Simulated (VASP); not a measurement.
# TaO2 (P4_2/mnm) in VASP: further runs, part 2 of 3

VASP 6.6.1.

## Step 3: Single point, PBEsol (strain -0.040 along x and y, -0.040 along z)

Input file INCAR:

```
PREC = Accurate
ENCUT = 520
EDIFF = 1E-6
ISMEAR = 0
SIGMA = 0.15
LREAL = F
LASPH = T
NELM = 100
ALGO = Normal
ISIF = 2
LWAVE = F
LCHARG = F
GGA = PS
NBANDS = 32
```

Input file KPOINTS:

```
Automatic mesh
0
Gamma
  10 10 16
```

Input file POSCAR:

```
TaO2
1.0
    4.7529069856      0.0000000000      0.0000000000
    0.0000000000      4.7529069856      0.0000000000
    0.0000000000      0.0000000000      2.7367911739
Ta O
2 4
Direct
    0.0000000000      0.0000000000      0.5000000000
    0.5000000000      0.5000000000      0.0000000000
    0.7134360094      0.2865639906      0.5000000000
    0.2865639906      0.7134360094      0.5000000000
    0.2134360094      0.2134360094      0.0000000000
    0.7865639906      0.7865639906      0.0000000000
```

Potentials or basis: VASP PAW PBE potentials, release 64 (Ta_pv, O).

Started as:

```console
cat potpaw_PBE.64/Ta_pv/POTCAR potpaw_PBE.64/O/POTCAR > POTCAR
mpirun -np 1 vasp_std > vasp.out
```

OUTCAR:

```text
PREC = Accurate
   ENCUT = 520
   EDIFF = 1E-6
   ISMEAR = 0
   LREAL = F
   LASPH = T
   NELM = 100
   ISIF = 2
   GGA = PS

 ion  position               nearest neighbor table
   1  0.000  0.000  0.500-   3 1.93   4 1.93   5 1.98   6 1.98   5 1.98   6 1.98
   2  0.500  0.500  0.000-   5 1.93   6 1.93   3 1.98   4 1.98   3 1.98   4 1.98
   3  0.713  0.287  0.500-   1 1.93   2 1.98   2 1.98
   4  0.287  0.713  0.500-   1 1.93   2 1.98   2 1.98
   5  0.213  0.213  0.000-   2 1.93   1 1.98   1 1.98
   6  0.787  0.787  0.000-   2 1.93   1 1.98   1 1.98

  LATTYP: Found a simple tetragonal cell.
 ALAT       =     4.7529069856
 C/A-ratio  =     0.5758141664

  Lattice vectors:

 A1 = (   4.7529069856,   0.0000000000,   0.0000000000)
 A2 = (   0.0000000000,   4.7529069856,   0.0000000000)
 A3 = (   0.0000000000,   0.0000000000,   2.7367911739)

Analysis of symmetry for initial positions (statically):
=====================================================================
 Subroutine PRICEL returns:
 Original cell was already a primitive cell.

 Routine SETGRP: Setting up the symmetry group for a
 simple tetragonal supercell.

 Subroutine GETGRP returns: Found 16 space group operations
 (whereof  8 operations were pure point group operations)
 out of a pool of 16 trial point group operations.

The static configuration has the point symmetry D_2h.
 The point group associated with its full space group is D_4h.

Analysis of symmetry for dynamics (positions and initial velocities):
=====================================================================
 Subroutine PRICEL returns:
 Original cell was already a primitive cell.

 Routine SETGRP: Setting up the symmetry group for a
 simple tetragonal supercell.

 Subroutine GETGRP returns: Found 16 space group operations
 (whereof  8 operations were pure point group operations)
 out of a pool of 16 trial point group operations.

The dynamic configuration has the point symmetry D_2h.
 The point group associated with its full space group is D_4h.
[... 130 lines left out ...]
  Thomas-Fermi vector in A             =   2.597113
   LORBIT       =      0    0 simple, 1 ext, 2 COOP (PROOUT), +10 PAW based schemes
   GGA     = PS    functional components
   LHFCALC =     F    Hartree Fock is set to
   AEXX    =    0.0000 exact exchange contribution
   IVDW    =     0    specifies the selected vdW correction
   LEPSILON=     F    determine dielectric tensor
   LRPA    =     F    only Hartree local field effects (RPA)
 non-spin polarized calculation
 Gauss-broadening in eV      SIGMA  =   0.15
  energy-cutoff  :      520.00
  volume of cell :       61.82
 maximum number of plane-waves:      1684
 NGX is ok and might be reduce to    36
   NGX = 17   NGY = 17   NGZ = 11

 number of electron      45.9999994 magnetization

 Free energy of the ion-electron system (eV)
  ---------------------------------------------------
  ext. energy  EPLUGINS =         0.00000000
  ---------------------------------------------------
  free energy    TOTEN  =       -60.70432920 eV

  energy without entropy =      -60.68324919  energy(sigma->0) =      -60.69378920

 E-fermi :   6.9793     XC(G=0): -12.3874

 val. band max:        6.9671904219   @ k =   0.1000   0.0000   0.1875
 cond. band min:       6.9810323587   @ k =   0.3000   0.1000   0.3125
 fundamental gap:      0.0138419368
 Fermi energy:         6.9793194695

 k-point     1 :       0.0000    0.0000    0.0000
  band No.  band energies     occupation
      1     -29.4763      2.00000
      2     -29.4763      2.00000
      3     -29.0707      2.00000
      4     -29.0707      2.00000
      5     -28.4924      2.00000
      6     -28.4382      2.00000
[... 829 lines left out ...]
     31      14.0719      0.00000
     32      14.0940      0.00000

 [... further k-points ...]

------------------------ aborting loop because EDIFF is reached ----------------------------------------

  FORCE on cell =-STRESS in cart. coord.  units (eV):
  Direction    XX          YY          ZZ          XY          YZ          ZX
  --------------------------------------------------------------------------------------
  -------------------------------------------------------------------------------------
  Total       17.5597464     17.5597464     17.9778523      0.0000000      0.0000000      0.0000000
  in kB      455.0598622    455.0598622    465.8950535      0.0000000      0.0000000      0.0000000
  external PRESSURE =     458.6715926 kB  Pullay stress =       0.0000000 kB

 VOLUME and BASIS-vectors are now :
 -----------------------------------------------------------------------------
  energy-cutoff  :      520.00
  volume of cell :       61.82
      direct lattice vectors                 reciprocal lattice vectors
     4.752906986  0.000000000  0.000000000     0.210397553  0.000000000  0.000000000
     0.000000000  4.752906986  0.000000000     0.000000000  0.210397553  0.000000000
     0.000000000  0.000000000  2.736791174     0.000000000  0.000000000  0.365391415

 POSITION                                       TOTAL-FORCE (eV/Angst)
 -----------------------------------------------------------------------------------
      0.00000      0.00000      1.36840        -0.000000      0.000000     -0.000000
      2.37645      2.37645      0.00000        -0.000000      0.000000     -0.000000
      3.39089      1.36201      1.36840         0.292734     -0.292734     -0.000000
      1.36201      3.39089      1.36840        -0.292734      0.292734     -0.000000
      1.01444      1.01444      0.00000         0.292734      0.292734     -0.000000
      3.73847      3.73847      0.00000        -0.292734     -0.292734      0.000000
 -----------------------------------------------------------------------------------
    total drift:                                0.000000     -0.000000     -0.000000

  FREE ENERGIE OF THE ION-ELECTRON SYSTEM (eV)
  ---------------------------------------------------
  free  energy   TOTEN  =       -60.7043291975 eV

  energy  without entropy=      -60.6832491940  energy(sigma->0) =      -60.69378920
```

OSZICAR:

```text
N       E                     dE             d eps       ncg     rms          rms(c)
DAV:   1     0.418964883619E+03    0.41896E+03   -0.26151E+04 12096   0.151E+03
DAV:   2    -0.419306591207E+02   -0.46090E+03   -0.44207E+03 14440   0.437E+02
DAV:   3    -0.689429116204E+02   -0.27012E+02   -0.26749E+02 15072   0.105E+02
DAV:   4    -0.692604057786E+02   -0.31749E+00   -0.31706E+00 14280   0.121E+01
DAV:   5    -0.692648527808E+02   -0.44470E-02   -0.44459E-02 15416   0.127E+00    0.523E+01
DAV:   6    -0.609092882731E+02    0.83556E+01   -0.35459E+01 14160   0.406E+01    0.224E+01
DAV:   7    -0.607697100038E+02    0.13958E+00   -0.14536E+00 13696   0.810E+00    0.137E+01
DAV:   8    -0.607096320539E+02    0.60078E-01   -0.14454E-01 14920   0.325E+00    0.244E+00
DAV:   9    -0.607042288227E+02    0.54032E-02   -0.15633E-02 13752   0.881E-01    0.164E-01
DAV:  10    -0.607043180027E+02   -0.89180E-04   -0.97857E-04 15024   0.267E-01    0.430E-02
DAV:  11    -0.607043241679E+02   -0.61652E-05   -0.85097E-05 13816   0.640E-02    0.215E-02
DAV:  12    -0.607043290318E+02   -0.48639E-05   -0.90550E-06 13808   0.192E-02    0.117E-02
DAV:  13    -0.607043291975E+02   -0.16563E-06   -0.16643E-06 11888   0.111E-02
   1 F= -.60704329E+02 E0= -.60693789E+02  d E =-.210800E-01
```

stdout:

```text
POSCAR found type information on POSCAR TaO
 POSCAR found :  2 types and       6 ions
 scaLAPACK will be used
 -----------------------------------------------------------------------------
|                                                                             |
|                                                                             |
|     You enforced a specific xc type in the INCAR file but a different       |
|     I HOPE YOU KNOW WHAT YOU ARE DOING!                                     |
|                                                                             |
 -----------------------------------------------------------------------------

 LDA part: xc-table for (Slater+PW92), standard interpolation
 POSCAR, INCAR and KPOINTS ok, starting setup
 FFT: planning ... GRIDC
 FFT: planning ... GRID_SOFT
 FFT: planning ... GRID
 WAVECAR not read
 entering main loop
```

Run time: 5.7 min. Hardware: 1 thread of Intel Xeon 8259CL, shared host; peak memory 0.39 GiB.

What came out:

* Free energy: -60.7043 eV
* Pressure: 45.9 GPa
* Largest force: 0.414 eV/Å
* Band gap on the k mesh: zero (bands 23 and 24 overlap by 3.20 eV)

Forces on the atoms (eV/Å):
```
Ta   0.000  0.000  0.000
Ta   0.000  0.000  0.000
O    0.293 -0.293  0.000
O   -0.293  0.293  0.000
O    0.293  0.293  0.000
O   -0.293 -0.293  0.000
```

Stress tensor (GPa, compression positive):
```
45.51  0.00  0.00
 0.00 45.51  0.00
 0.00  0.00 46.59
```

Levels at points of the mesh, in eV from the Fermi level:
| k point | band 21 | band 22 | band 23 | band 24 | band 25 | band 26 |
| --- | --- | --- | --- | --- | --- | --- |
| (0.00, 0.00, 0.00) | -4.12 | -3.65 | -2.01 | -1.54 | 0.49 | 2.07 |
| (0.50, 0.00, 0.00) | -4.49 | -4.49 | -0.80 | -0.80 | 2.69 | 2.69 |
| (0.50, 0.50, 0.00) | -4.46 | -4.46 | -1.82 | -1.82 | 2.15 | 2.15 |
| (0.00, 0.00, 0.50) | -4.94 | -4.94 | 1.38 | 1.38 | 1.83 | 1.83 |
| (0.50, 0.00, 0.50) | -4.86 | -4.86 | -0.73 | -0.73 | 2.60 | 2.60 |
| (0.50, 0.50, 0.50) | -4.35 | -4.35 | 0.80 | 0.80 | 1.16 | 1.16 |

Caveat: the cell differs from its parent crystal (strain -0.040 along x and y, -0.040 along z); the cell stands under pressure; the PAW data sets were made with another functional, which shifts forces and pressure a little; spin-orbit coupling is left out, which moves the levels of the heavy elements.

(Continued in part 3 of 3.)

The gap in the log of VASP goes by the Fermi energy; the results here count the filled bands.